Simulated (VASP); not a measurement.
# Sr2Rh (Fm-3m) in VASP: a series of runs, part 2 of 2

VASP 6.6.1.

**3. Single point, PBEsol**

This run uses another cell than the first one, of 34.39 Å³/atom.

INCAR reads:

```
SYSTEM = Sr2Rh
PREC = Accurate
ENCUT = 520
EDIFF = 1E-6
ISMEAR = 1
SIGMA = 0.1
LREAL = .FALSE.
LASPH = .TRUE.
NELM = 80
ALGO = Normal
ISIF = 2
LWAVE = .FALSE.
LCHARG = .TRUE.
GGA = PS
LELF = .TRUE.
LVHAR = .TRUE.
NBANDS = 24
```

KPOINTS reads:

```
regular mesh
0
G
  7 7 7
  0 0 0
```

POSCAR reads:

```
Sr2Rh
1.0
    0.0000000000      3.7225656302      3.7225656302
    3.7225656302      0.0000000000      3.7225656302
    3.7225656302      3.7225656302      0.0000000000
Sr Rh
2 1
Direct
    0.7500000000      0.7500000000      0.7500000000
    0.2500000000      0.2500000000      0.2500000000
    0.0000000000      0.0000000000      0.0000000000
```

Potentials or basis: VASP PAW PBE potentials, release 64 (Sr_sv, Rh_pv).

On the command line:

```bash
cat potpaw_PBE.64/Sr_sv/POTCAR potpaw_PBE.64/Rh_pv/POTCAR > POTCAR
mpirun -np 1 vasp_std > vasp.out
```

OUTCAR:

```text
SYSTEM = Sr2Rh
   PREC = Accurate
   ENCUT = 520
   EDIFF = 1E-6
   ISMEAR = 1
   LREAL = .FALSE.
   LASPH = .TRUE.
   NELM = 80
   ISIF = 2
   GGA = PS

 ion  position               nearest neighbor table
   1  0.750  0.750  0.750-   3 3.22   3 3.22   3 3.22   3 3.22   2 3.72   2 3.72   2 3.72   2 3.72
                             2 3.72   2 3.72
   2  0.250  0.250  0.250-   3 3.22   3 3.22   3 3.22   3 3.22   1 3.72   1 3.72   1 3.72   1 3.72
                             1 3.72   1 3.72
   3  0.000  0.000  0.000-   1 3.22   1 3.22   1 3.22   1 3.22   2 3.22   2 3.22   2 3.22   2 3.22

  LATTYP: Found a face centered cubic cell.
 ALAT       =     7.4451312604

  Lattice vectors:

 A1 = (   0.0000000000,   3.7225656302,   3.7225656302)
 A2 = (   3.7225656302,   0.0000000000,   3.7225656302)
 A3 = (   3.7225656302,   3.7225656302,   0.0000000000)

Analysis of symmetry for initial positions (statically):
=====================================================================
 Subroutine PRICEL returns:
 Original cell was already a primitive cell.

 Routine SETGRP: Setting up the symmetry group for a
 face centered cubic supercell.

 Subroutine GETGRP returns: Found 48 space group operations
 (whereof 48 operations were pure point group operations)
 out of a pool of 48 trial point group operations.

The static configuration has the point symmetry O_h .

Analysis of symmetry for dynamics (positions and initial velocities):
=====================================================================
 Subroutine PRICEL returns:
 Original cell was already a primitive cell.

 Routine SETGRP: Setting up the symmetry group for a
 face centered cubic supercell.

 Subroutine GETGRP returns: Found 48 space group operations
 (whereof 48 operations were pure point group operations)
 out of a pool of 48 trial point group operations.

The dynamic configuration has the point symmetry O_h .

 Subroutine INISYM returns: Found 48 space group operations
 (whereof 48 operations are pure point group operations),
 and found     1 'primitive' translations

----------------------------------------------------------------------------------------

                                     Primitive cell

  volume of cell :     103.1709

  direct lattice vectors                    reciprocal lattice vectors
     0.000000000  3.722565630  3.722565630    -0.134315966  0.134315966  0.134315966
     3.722565630  0.000000000  3.722565630     0.134315966 -0.134315966  0.134315966
     3.722565630  3.722565630  0.000000000     0.134315966  0.134315966 -0.134315966

  length of vectors
     5.264502801  5.264502801  5.264502801     0.232642078  0.232642078  0.232642078

  position of ions in fractional coordinates (direct lattice)
     0.750000000  0.750000000  0.750000000
     0.250000000  0.250000000  0.250000000
     0.000000000  0.000000000  0.000000000

  ion indices of the primitive-cell ions
   primitive index   ion index
                 1           1
                 2           2
                 3           3

----------------------------------------------------------------------------------------

 KPOINTS: regular mesh

Automatic generation of k-mesh.
 Grid dimensions read from file:
 generate k-points for:    7    7    7

 Generating k-lattice:

  Cartesian coordinates                     Fractional coordinates (reciprocal lattice)
    -0.019187995  0.019187995  0.019187995     0.142857143  0.000000000  0.000000000
     0.019187995 -0.019187995  0.019187995     0.000000000  0.142857143  0.000000000
     0.019187995  0.019187995 -0.019187995     0.000000000  0.000000000  0.142857143

  Length of vectors
     0.033234583  0.033234583  0.033234583

  Shift w.r.t. Gamma in fractional coordinates (k-lattice)
     0.000000000  0.000000000  0.000000000

 Subroutine IBZKPT returns following result:
 ===========================================

 Found     20 irreducible k-points:

 Following reciprocal coordinates:
            Coordinates               Weight
  0.000000  0.000000  0.000000      1.000000
  0.142857  0.000000  0.000000      8.000000
  0.285714  0.000000  0.000000      8.000000
  0.428571  0.000000  0.000000      8.000000
  0.142857  0.142857  0.000000      6.000000
  0.285714  0.142857  0.000000     24.000000
[... 12 lines left out ...]
 -0.428571  0.428571  0.142857     24.000000
 -0.285714  0.428571  0.142857     24.000000
   k-points           NKPTS =     20   k-points in BZ     NKDIM =     20   number of bands    NBANDS=     24
   number of dos      NEDOS =    301   number of ions     NIONS =      3
   total plane-waves  NPLWV =  64000
   dimension x,y,z NGX =    40 NGY =   40 NGZ =   40
   dimension x,y,z NGXF=    80 NGYF=   80 NGZF=   80
   ions per type =               2   1
   NGX,Y,Z   is equivalent  to a cutoff of  12.63, 12.63, 12.63 a.u.
   NGXF,Y,Z  is equivalent  to a cutoff of  25.26, 25.26, 25.26 a.u.
 SYSTEM =  Sr2Rh
   PREC   = accura    normal or accurate (medium, high low for compatibility)
   ISTART =      0    job   : 0-new  1-cont  2-samecut
   ICHARG =      2    charge: 1-file 2-atom 10-const
   ISPIN  =      1    spin polarized calculation?
   LNONCOLLINEAR =      F non collinear calculations
   LSORBIT =      F    spin-orbit coupling
   LASPH  =      T    aspherical Exc in radial PAW
   ENCUT  =  520.0 eV  38.22 Ry    6.18 a.u.   9.79  9.79  9.79*2*pi/ulx,y,z
   NELM   =     80;   NELMIN=  2; NELMDL= -5     # of ELM steps
   EDIFF  = 0.1E-05   stopping-criterion for ELM
   LREAL  =      F    real-space projection
   EDIFFG = 0.1E-04   stopping-criterion for IOM
   NSW    =      0    number of steps for IOM
   IBRION =     -1    ionic relax: 0-MD 1-quasi-New 2-CG
   NFREE  =      0    steps in history (QN), initial steepest desc. (CG)
   ISIF   =      2    stress and relaxation
   ISYM   =      2    0-nonsym 1-usesym 2-fastsym
   POTIM  = 0.5000    time-step for ionic-motion
   TEBEG  =    0.0;   TEEND  =   0.0 temperature during run
   PSTRESS=    0.0 pullay stress
   NELECT =      35.0000    total number of electrons
   NUPDOWN=      -1.0000    fix difference up-down
   EMIN   =  10.00;   EMAX   =-10.00  energy-range for DOS
   EFERMI =   0.00;   METHOD = LEGACY
   ISMEAR =     1;   SIGMA  =   0.10  broadening in eV -4-tet -1-fermi 0-gaus
   EFERMI_NEDOS =   21; number of points for ismear=-14 and -15
   IALGO  =     38    algorithm
   IMIX   =      4    mixing-type and parameters
     AMIX     =   0.40;   BMIX     =  1.00
     AMIX_MAG =   1.60;   BMIX_MAG =  1.00
  volume/ion in A,a.u.               =      34.39       232.08
  Fermi-wavevector in a.u.,A,eV,Ry     =   1.141770  2.157632 17.737070  1.303638
  Thomas-Fermi vector in A             =   2.278469
   LORBIT       =      0    0 simple, 1 ext, 2 COOP (PROOUT), +10 PAW based schemes
   GGA     = PS    functional components
   LHFCALC =     F    Hartree Fock is set to
   AEXX    =    0.0000 exact exchange contribution
   IVDW    =     0    specifies the selected vdW correction
   LEPSILON=     F    determine dielectric tensor
   LRPA    =     F    only Hartree local field effects (RPA)
 non-spin polarized calculation
 Methfessel and Paxton  Order N= 1 SIGMA  =   0.10
  energy-cutoff  :      520.00
  volume of cell :      103.17
 maximum number of plane-waves:      2791
   NGX = 19   NGY = 19   NGZ = 19

 number of electron      34.9999995 magnetization

 Free energy of the ion-electron system (eV)
  ---------------------------------------------------
  ext. energy  EPLUGINS =         0.00000000
  ---------------------------------------------------
  free energy    TOTEN  =       -11.87594218 eV

  energy without entropy =      -11.87110616  energy(sigma->0) =      -11.87433018

 E-fermi :   2.6415     XC(G=0):  -8.8800

 val. band max:        2.6053990267   @ k =   0.2857   0.2857   0.0000
 cond. band min:       2.6552543372   @ k =  -0.2857   0.1429   0.0000
 fundamental gap:      0.0498553105
 Fermi energy:         2.6415165856

 k-point     1 :       0.0000    0.0000    0.0000
  band No.  band energies     occupation
      1     -42.1367      2.00000
      2     -42.1366      2.00000
      3     -42.1366      2.00000
      4     -32.6785      2.00000
      5     -32.5926      2.00000
      6     -14.8548      2.00000
[... 529 lines left out ...]
     23       5.7873      0.00000
     24       6.5248      0.00000

------------------------ aborting loop because EDIFF is reached ----------------------------------------

  FORCE on cell =-STRESS in cart. coord.  units (eV):
  Direction    XX          YY          ZZ          XY          YZ          ZX
  --------------------------------------------------------------------------------------
  -------------------------------------------------------------------------------------
  Total       -1.7996001     -1.7996001     -1.7996001      0.0000000      0.0000000     -0.0000000
  in kB      -27.9466344    -27.9466344    -27.9466344      0.0000000      0.0000000     -0.0000000
  external PRESSURE =     -27.9466344 kB  Pullay stress =       0.0000000 kB

 VOLUME and BASIS-vectors are now :
 -----------------------------------------------------------------------------
  energy-cutoff  :      520.00
  volume of cell :      103.17
      direct lattice vectors                 reciprocal lattice vectors
     0.000000000  3.722565630  3.722565630    -0.134315966  0.134315966  0.134315966
     3.722565630  0.000000000  3.722565630     0.134315966 -0.134315966  0.134315966
     3.722565630  3.722565630  0.000000000     0.134315966  0.134315966 -0.134315966

 POSITION                                       TOTAL-FORCE (eV/Angst)
 -----------------------------------------------------------------------------------
      5.58385      5.58385      5.58385         0.000000      0.000000     -0.000000
      1.86128      1.86128      1.86128        -0.000000     -0.000000      0.000000
      0.00000      0.00000      0.00000        -0.000000     -0.000000      0.000000
 -----------------------------------------------------------------------------------
    total drift:                               -0.000000      0.000000      0.000000

  FREE ENERGIE OF THE ION-ELECTRON SYSTEM (eV)
  ---------------------------------------------------
  free  energy   TOTEN  =       -11.8759421827 eV

  energy  without entropy=      -11.8711061640  energy(sigma->0) =      -11.87433018
```

OSZICAR:

```text
N       E                     dE             d eps       ncg     rms          rms(c)
DAV:   1     0.234623414134E+03    0.23462E+03   -0.18556E+04  1104   0.131E+03
DAV:   2     0.830459609332E+00   -0.23379E+03   -0.22549E+03  1136   0.337E+02
DAV:   3    -0.118770338921E+02   -0.12707E+02   -0.12535E+02  1680   0.625E+01
DAV:   4    -0.123937224233E+02   -0.51669E+00   -0.51605E+00  1264   0.104E+01
DAV:   5    -0.124124666170E+02   -0.18744E-01   -0.18743E-01  1496   0.156E+00    0.199E+01
DAV:   6    -0.122190316398E+02    0.19343E+00   -0.28028E+00  1216   0.676E+00    0.171E+01
DAV:   7    -0.120375265302E+02    0.18151E+00   -0.26439E+00  1032   0.844E+00    0.859E+00
DAV:   8    -0.118743130386E+02    0.16321E+00   -0.34198E-01  1176   0.286E+00    0.959E-01
DAV:   9    -0.118759993580E+02   -0.16863E-02   -0.39932E-02  1568   0.770E-01    0.401E-01
DAV:  10    -0.118759495210E+02    0.49837E-04   -0.12045E-03  1168   0.234E-01    0.132E-01
DAV:  11    -0.118759429941E+02    0.65270E-05   -0.10030E-04  1392   0.595E-02    0.302E-02
DAV:  12    -0.118759424884E+02    0.50570E-06   -0.27054E-05  1656   0.287E-02    0.673E-03
DAV:  13    -0.118759421827E+02    0.30561E-06   -0.93832E-07   904   0.487E-03
   1 F= -.11875942E+02 E0= -.11874330E+02  d E =-.483602E-02
```

Run time: 79 s. Hardware: 1 thread of Intel Xeon 8259CL, shared host; peak memory 0.26 GiB.

What came out:

```
Free energy            : -11.8759 eV
Pressure               : -2.8 GPa
Band gap on the k mesh : zero (an odd number of electrons rules out a gap without spin polarisation)
```

Levels at points of the mesh, in eV from the Fermi level:
```tsv
k point	band 15	band 16	band 17	band 18	band 19	band 20
(0.00, 0.00, 0.00)	-0.95	-0.95	-0.95	0.75	0.75	0.75
```

Caveat: the PAW data sets were made with another functional, which shifts forces and pressure a little.
